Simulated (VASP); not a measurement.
# A VASP study of MgH2 (PBEsol + D3(BJ)): structure first, properties next, part 3 of 5

What structure does MgH2 take at this level, and what are its properties? The start is a cell from a database of measured crystal structures.

VASP 6.6.1; PBEsol with D3(BJ); plane waves and PAW (Mg, H).

So far, gap on the k-mesh (eV): step 2 (full relaxation (PBEsol + D3(BJ))) 3.79; step 3 (k-mesh 5×5×7) 3.73. The relaxed cell has a = 4.400, c = 2.976 Å (conventional setting).

## (5) Bands along the symmetry lines (PBEsol + D3(BJ))

The mesh alone shows little of the dispersion and can miss band extrema, so KPOINTS_OPT adds a path through the symmetry points after the self-consistent cycle.

File INCAR:

```
SYSTEM = MgH2
PREC = Accurate
ENCUT = 400
EDIFF = 1E-06
NELM = 100
ISMEAR = 0
SIGMA = 0.05
LREAL = .FALSE.
ALGO = Normal
GGA = PS
IVDW = 12
NBANDS = 20
LORBIT = 11
LWAVE = .FALSE.
LCHARG = .FALSE.
KPAR = 4
```

File POSCAR:

```
MgH2
1.0
    4.4002667673      0.0000000000      0.0000000000
    0.0000000000      4.4002667673      0.0000000000
    0.0000000000      0.0000000000      2.9760362952
Mg H
2 4
Direct
    0.0000000000      0.0000000000      0.0000000000
    0.5000000000      0.5000000000      0.5000000000
    0.3042866057      0.3042866057      0.0000000000
    0.1957133943      0.8042866057      0.5000000000
    0.6957133943      0.6957133943      0.0000000000
    0.8042866057      0.1957133943      0.5000000000
```

File KPOINTS:

```
Automatic mesh
0
Gamma
5 5 7
0 0 0
```

File KPOINTS_OPT:

```
Line mode
16
Line-mode
Reciprocal
  0.00000000   0.00000000   0.00000000 GAMMA
  0.00000000   0.50000000   0.00000000 X

  0.00000000   0.50000000   0.00000000 X
  0.50000000   0.50000000   0.00000000 M

  0.50000000   0.50000000   0.00000000 M
  0.00000000   0.00000000   0.00000000 GAMMA

  0.00000000   0.00000000   0.00000000 GAMMA
  0.00000000   0.00000000   0.50000000 Z

  0.00000000   0.00000000   0.50000000 Z
  0.00000000   0.50000000   0.50000000 R

  0.00000000   0.50000000   0.50000000 R
  0.50000000   0.50000000   0.50000000 A

  0.50000000   0.50000000   0.50000000 A
  0.00000000   0.00000000   0.50000000 Z

  0.00000000   0.50000000   0.00000000 X
  0.00000000   0.50000000   0.50000000 R

  0.50000000   0.50000000   0.00000000 M
  0.50000000   0.50000000   0.50000000 A
```

The projector-augmented-wave data sets are Mg and H (PBE family, release 64).

The run is started by

```console
> mpirun -np 4 vasp_std
```

Log:

```text
[... set-up lines as in an earlier step ...]
 entering main loop
       N       E                     dE             d eps       ncg     rms          rms(c)
DAV:   1    -0.442192432629E+01   -0.44219E+01   -0.24108E+03   992   0.242E+02
DAV:   2    -0.184401257725E+02   -0.14018E+02   -0.13661E+02  1204   0.548E+01
DAV:   3    -0.188675810631E+02   -0.42746E+00   -0.42631E+00  1160   0.775E+00
DAV:   4    -0.188693174773E+02   -0.17364E-02   -0.17363E-02  1132   0.519E-01
DAV:   5    -0.188693345436E+02   -0.17066E-04   -0.17066E-04  1132   0.529E-02    0.619E+00
DAV:   6    -0.180157798392E+02    0.85355E+00   -0.41423E-01  1072   0.189E+00    0.321E+00
DAV:   7    -0.177069954596E+02    0.30878E+00   -0.61008E-01  1096   0.245E+00    0.475E-01
DAV:   8    -0.177118604637E+02   -0.48650E-02   -0.14844E-02  1100   0.439E-01    0.153E-01
DAV:   9    -0.177113403134E+02    0.52015E-03   -0.70487E-04  1140   0.786E-02    0.160E-02
DAV:  10    -0.177113533537E+02   -0.13040E-04   -0.66384E-05  1132   0.303E-02    0.154E-02
DAV:  11    -0.177113495284E+02    0.38252E-05   -0.75036E-06  1092   0.755E-03    0.105E-03
DAV:  12    -0.177113495423E+02   -0.13872E-07   -0.28808E-07   664   0.216E-03
   1 F= -.18407204E+02 E0= -.18407204E+02  d E =-.686820E-11
 Start KPOINTS_OPT (optional k-point list driver)
k-point batch [1-24\144]
       N       E                     dE             ncg
DAV:   1    -0.241213366959E+03   -0.23428E+04      968
DAV:   2    -0.577780104352E+03   -0.33657E+03     1264
DAV:   3    -0.589867323584E+03   -0.12087E+02     1228
DAV:   4    -0.589921973131E+03   -0.54650E-01     1132
DAV:   5    -0.589922536312E+03   -0.56318E-03     1172
DAV:   6    -0.589922544042E+03   -0.77300E-05     1204
DAV:   7    -0.589922544148E+03   -0.10661E-06      956
[...]
k-point batch [121-144\144]
       N       E                     dE             ncg
DAV:   1    -0.159949617285E+03   -0.61442E+04      968
DAV:   2    -0.503526495301E+03   -0.34358E+03     1216
DAV:   3    -0.514818793852E+03   -0.11292E+02     1204
DAV:   4    -0.514865673308E+03   -0.46879E-01     1096
DAV:   5    -0.514866157863E+03   -0.48456E-03     1076
DAV:   6    -0.514866164331E+03   -0.64682E-05     1112
DAV:   7    -0.514866164415E+03   -0.83639E-07      808
```

It took 17 s on 4 MPI ranks of Intel Xeon Platinum 8259CL at 2.50GHz (Skylake/Cascade Lake), shared host; peak memory 0.65 GiB.

OUTCAR, selected parts (step 5):

```text
   k-points           NKPTS =     24   k-points in BZ     NKDIM =     24   number of bands    NBANDS=     20

   NELECT =       8.0000    total number of electrons

 E-fermi :  -0.0700

 k-point     2 :       0.2000    0.0000    0.0000
  band No.  band energies     occupation
      1      -6.8682      2.00000
      2      -3.0405      2.00000
      3      -1.6132      2.00000
      4      -0.2842      2.00000
      5       4.3776      0.00000
      6       5.5711      0.00000
      7       7.4113      0.00000
      8       9.7527      0.00000
      9      11.2021      0.00000
    ...

 Edisp (eV)   -0.69585

  Total      -0.05504    -0.05504    -0.00343    -0.00000     0.00000     0.00000
  in kB      -1.53039    -1.53039    -0.09543    -0.00000     0.00000     0.00000
  external pressure =       -1.05 kB  Pullay stress =        0.00 kB

 POSITION                                       TOTAL-FORCE (eV/Angst)
 -----------------------------------------------------------------------------------
      0.00000      0.00000      0.00000         0.000000     -0.000000      0.000000
      2.20013      2.20013      1.48802         0.000000     -0.000000      0.000000
      1.33894      1.33894      0.00000         0.006138      0.006138     -0.000000
      0.86119      3.53908      1.48802        -0.006138      0.006138      0.000000
      3.06132      3.06132      0.00000        -0.006138     -0.006138      0.000000
      3.53908      0.86119      1.48802         0.006138     -0.006138      0.000000
 -----------------------------------------------------------------------------------
    total drift:                               -0.000000     -0.000000      0.000000

  FREE ENERGIE OF THE ION-ELECTRON SYSTEM (eV)
  ---------------------------------------------------
  free  energy   TOTEN  =       -18.4072042693 eV

  energy  without entropy=      -18.4072042693  energy(sigma->0) =      -18.40720427

[... 13 parts as in an earlier step ...]

[... 3 further parts left out ...]
```

Numbers from this step:

```yaml
bands: 20
fermi_energy: -0.07 eV
pressure: -0.1052 GPa
least_gap_on_mesh_and_path: 3.509 eV
least_direct_gap_on_mesh_and_path: 4.524 eV
valence_top_at_k: 0.1667, 0.1667, 0
conduction_bottom_at_k: 0.4, 0.4, 0.5
least_direct_gap_at_k: 0.3667, 0.3667, 0.5
```

The electronic bands at the labelled points (eV, zero at the valence-band top; v1 is the highest filled band, c1 the lowest empty one):

```
          point     v4     v3     v2     v1    c1    c2     c3     c4
              Γ  -6.92  -1.57  -1.57  -0.46  4.34  5.13   9.34   9.34
0.47 of the way  -6.54  -3.10  -1.32  -0.04  4.60  6.17   7.31  10.17
              X  -5.20  -5.20  -0.55  -0.55  5.23  5.23  10.17  10.17
0.53 of the way  -4.75  -4.75  -1.81  -1.81  6.99  6.99  10.42  10.42
              M  -4.01  -4.01  -3.04  -3.04  9.25  9.25   9.34   9.34
0.47 of the way  -5.93  -3.30  -2.51  -0.57  5.90  6.92   8.29  10.40
              Γ  -6.92  -1.57  -1.57  -0.46  4.34  5.13   9.34   9.34
0.47 of the way  -6.08  -1.04  -1.04  -0.71  5.25  5.26   7.53   9.15
              Z  -3.36  -3.36  -0.13  -0.13  6.47  6.47   6.65   6.65
0.47 of the way  -3.08  -3.08  -0.53  -0.53  5.29  5.29   7.34   7.34
              R  -2.53  -2.53  -1.27  -1.27  5.07  5.07   6.77   6.77
0.47 of the way  -2.35  -2.35  -1.19  -1.19  4.13  4.13   5.34   5.34
              A  -2.06  -2.06  -1.13  -1.13  3.75  3.75   3.80   3.80
0.47 of the way  -2.73  -2.65  -0.94  -0.73  3.91  4.58   5.81   6.29
              Z  -3.36  -3.36  -0.13  -0.13  6.47  6.47   6.65   6.65
      jump to X  -5.20  -5.20  -0.55  -0.55  5.23  5.23  10.17  10.17
0.47 of the way  -4.43  -4.43  -0.37  -0.37  5.66  5.66   7.43   7.43
              R  -2.53  -2.53  -1.27  -1.27  5.07  5.07   6.77   6.77
      jump to M  -4.01  -4.01  -3.04  -3.04  9.25  9.25   9.34   9.34
0.47 of the way  -3.32  -3.32  -2.39  -2.39  6.70  6.70   6.87   6.87
              A  -2.06  -2.06  -1.13  -1.13  3.75  3.75   3.80   3.80
```

Of the projections kept (Mg, H), the largest for each band there; the rest of the weight can lie on other orbitals:

```
point      v4      v3      v2      v1       c1       c2       c3       c4
    Γ  H 0.61  H 0.80  H 0.80  H 0.74  Mg 0.70  Mg 0.65  Mg 0.70  Mg 0.70
    X  H 0.64  H 0.64  H 0.83  H 0.83  Mg 0.85  Mg 0.85   H 0.59   H 0.59
    M  H 0.63  H 0.63  H 0.76  H 0.76  Mg 0.50  Mg 0.50   H 0.91   H 0.91
    Γ  H 0.61  H 0.80  H 0.80  H 0.74  Mg 0.70  Mg 0.65  Mg 0.70  Mg 0.70
    Z  H 0.71  H 0.71  H 0.86  H 0.86  Mg 0.80  Mg 0.80  Mg 0.87  Mg 0.87
    R  H 0.76  H 0.76  H 0.76  H 0.76  Mg 0.57  Mg 0.57  Mg 0.62  Mg 0.62
```

The path lowers the gap by 0.22 eV against the mesh alone, so a band edge lies off the mesh.

The path shows an indirect gap of 3.51 eV (valence top between M and Γ, conduction bottom between A and Z). The least direct gap is 4.52 eV.

## (6) Density of states (PBEsol + D3(BJ))

Here the states are counted by energy and projected on the atoms. The mesh is finer than in the run before.

INCAR, as its differences from that of step 5:

```diff
@@ -5,3 +5,3 @@
 NELM = 100
-ISMEAR = 0
+ISMEAR = -5
 SIGMA = 0.05
@@ -16 +16,2 @@
 KPAR = 4
+NEDOS = 2001
```

POSCAR is that of step 5.

File KPOINTS:

```
Automatic mesh
0
Gamma
7 7 10
0 0 0
```

The run is started by

```console
> mpirun -np 4 vasp_std
```

Log:

```text
[... set-up lines as in an earlier step ...]
 entering main loop
       N       E                     dE             d eps       ncg     rms          rms(c)
DAV:   1    -0.397288067998E+01   -0.39729E+01   -0.24941E+03  2464   0.246E+02
DAV:   2    -0.183614675222E+02   -0.14389E+02   -0.13933E+02  3024   0.546E+01
DAV:   3    -0.188672692593E+02   -0.50580E+00   -0.50397E+00  2968   0.819E+00
DAV:   4    -0.188694010303E+02   -0.21318E-02   -0.21316E-02  2824   0.566E-01
DAV:   5    -0.188694208527E+02   -0.19822E-04   -0.19822E-04  2836   0.564E-02    0.619E+00
DAV:   6    -0.180158894444E+02    0.85353E+00   -0.41435E-01  2688   0.189E+00    0.321E+00
DAV:   7    -0.177071274855E+02    0.30876E+00   -0.61346E-01  2736   0.245E+00    0.475E-01
DAV:   8    -0.177120143131E+02   -0.48868E-02   -0.14939E-02  2728   0.442E-01    0.155E-01
DAV:   9    -0.177114763381E+02    0.53797E-03   -0.72679E-04  2848   0.798E-02    0.160E-02
DAV:  10    -0.177114896897E+02   -0.13352E-04   -0.68413E-05  2812   0.306E-02    0.158E-02
DAV:  11    -0.177114855600E+02    0.41297E-05   -0.80302E-06  2732   0.781E-03    0.105E-03
DAV:  12    -0.177114855765E+02   -0.16515E-07   -0.30651E-07  1588   0.222E-03
   1 F= -.18407340E+02 E0= -.18407340E+02  d E =0.000000E+00
```

Run time: 10 s. Hardware: 4 MPI ranks; peak memory 0.7 GiB.

Parts of OUTCAR (step 6):

```text
   k-points           NKPTS =     60   k-points in BZ     NKDIM =     60   number of bands    NBANDS=     20

   NELECT =       8.0000    total number of electrons

 E-fermi :  -0.2125

 k-point     1 :       0.0000    0.0000    0.0000
  band No.  band energies     occupation
      1      -7.1495      2.00000
      2      -1.8023      2.00000
      3      -1.8023      2.00000
      4      -0.6864      2.00000
      5       4.1101      0.00000
      6       4.8999      0.00000
      7       9.1086      0.00000
      8       9.1086      0.00000
      9      10.7817      0.00000
    ...

 Edisp (eV)   -0.69585

  Total      -0.05578    -0.05578    -0.00201     0.00000     0.00000     0.00000
  in kB      -1.55089    -1.55089    -0.05583     0.00000     0.00000     0.00000
  external pressure =       -1.05 kB  Pullay stress =        0.00 kB

 POSITION                                       TOTAL-FORCE (eV/Angst)
 -----------------------------------------------------------------------------------
      0.00000      0.00000      0.00000         0.000000      0.000000      0.000000
      2.20013      2.20013      1.48802         0.000000      0.000000      0.000000
      1.33894      1.33894      0.00000         0.006071      0.006071      0.000000
      0.86119      3.53908      1.48802        -0.006071      0.006071      0.000000
      3.06132      3.06132      0.00000        -0.006071     -0.006071     -0.000000
      3.53908      0.86119      1.48802         0.006071     -0.006071     -0.000000
 -----------------------------------------------------------------------------------
    total drift:                               -0.000000     -0.000000      0.000000

  FREE ENERGIE OF THE ION-ELECTRON SYSTEM (eV)
  ---------------------------------------------------
  free  energy   TOTEN  =       -18.4073403035 eV

  energy  without entropy=      -18.4073403035  energy(sigma->0) =      -18.40734030

[... 8 parts as in an earlier step ...]

[... 8 further parts left out ...]
```

Numbers from this step:

| Property | Result |
| --- | --- |
| irreducible k-points | 60 |
| Fermi energy | -0.2125 eV |
| pressure | -0.1053 GPa |
| valence top at k | 0.1429, 0.1429, 0 |
| conduction bottom at k | 0.4286, 0.4286, 0.5 |
| least direct gap at k | 0.2857, 0.2857, 0.5 |
| gap on the k-mesh | 3.528 eV |
| least direct gap on the k-mesh | 4.593 eV |

The density of states has structure finer than the step of the table below, so its rows give means over 0.5 eV, whole bins alone (the curve runs from -8.55 to 9.53 eV). Peaks (eV: height): total -1.00: 3.46, -0.49: 3.09, 5.46: 2.78, 6.77: 1.95; H s -2.38: 0.497, -1.00: 1.14, -0.49: 1.12, 6.84: 0.141; Mg s -3.91: 0.0917, -1.00: 0.0701, 5.46: 0.282, 7.57: 0.136; Mg p 5.46: 0.148, 6.77: 0.134, 7.57: 0.136, 9.16: 0.163; H p 5.46: 0.0681, 6.77: 0.0476, 7.57: 0.0484, 9.02: 0.0495.

States under -8.6 eV and over 9.5 eV are left out. Density of states against energy, zero at the valence-band top; means over each step; values in states/eV/cell:

```
energy (eV)   total      H s     Mg s     Mg p      H p
       -7.5       0        0        0        0        0
       -7.0  0.0199  0.00374  0.00235   3.1e-5        0
       -6.5   0.267   0.0510   0.0303  0.00168        0
       -6.0   0.432   0.0849   0.0458  0.00527        0
       -5.5   0.646    0.131   0.0643   0.0112   6.8e-4
       -5.0   0.632    0.133   0.0580   0.0145   0.0012
       -4.5   0.792    0.173   0.0668   0.0224  0.00120
       -4.0    1.03    0.237   0.0827   0.0322  0.00177
       -3.5    1.07    0.259   0.0734   0.0419  0.00200
       -3.0    1.17    0.302   0.0557   0.0605  0.00236
       -2.5    1.67    0.453   0.0432    0.105  0.00254
       -2.0    1.12    0.317   0.0177   0.0693  0.00194
       -1.5    1.39    0.421   0.0115   0.0792  0.00171
       -1.0    2.80    0.926   0.0495    0.106  0.00254
       -0.5    2.41    0.864   0.0251   0.0880  0.00142
        0.0   0.594    0.221  0.00760   0.0187   4.7e-4
        0.5       0        0        0        0        0
        1.0       0        0        0        0        0
        1.5       0        0        0        0        0
        2.0       0        0        0        0        0
        2.5       0        0        0        0        0
        3.0       0        0        0        0        0
        3.5  0.0495   3.6e-4  0.00666  0.00211  0.00110
        4.0   0.401  0.00615   0.0452   0.0195  0.00909
        4.5   0.875   0.0223   0.0828   0.0434   0.0199
        5.0    1.87   0.0592    0.163   0.0942   0.0438
        5.5    2.35   0.0855    0.209    0.128   0.0571
        6.0    1.75   0.0896    0.100   0.0986   0.0419
        6.5    1.65    0.113   0.0946    0.105   0.0402
        7.0    1.69    0.128    0.112    0.113   0.0414
        7.5    1.74    0.128    0.124    0.121   0.0442
        8.0    1.15   0.0919   0.0796   0.0720   0.0294
        8.5    1.62    0.113   0.0738    0.138   0.0423
        9.0    1.76    0.129   0.0810    0.156   0.0472
```

The gap on this mesh is 3.53 eV. In the top eV of the valence band the largest shares in the PAW spheres are H s 35 %. The rest lies in smaller channels or between the spheres.

[end of part 3 of 5]

[Lines on the potential files, build, host, timing and source positions are cut from VASP's logs without a mark.]

[Logs are printed without paths, hosts, clocks, repeated set-up lines and the standing remarks that a program may print on its own settings, such as how far it seeks lower states.]

[Hosts, paths, dates, database ids (printed as entryN), source tags and the programs' standing remarks are cut or masked in the printed files.]

[A measured line is paired with the nearest computed mode of its activity, which favours agreement.]

[In band tables of VASP the shares of atoms and orbitals are scaled to a sum of 1 inside the atoms' spheres.]
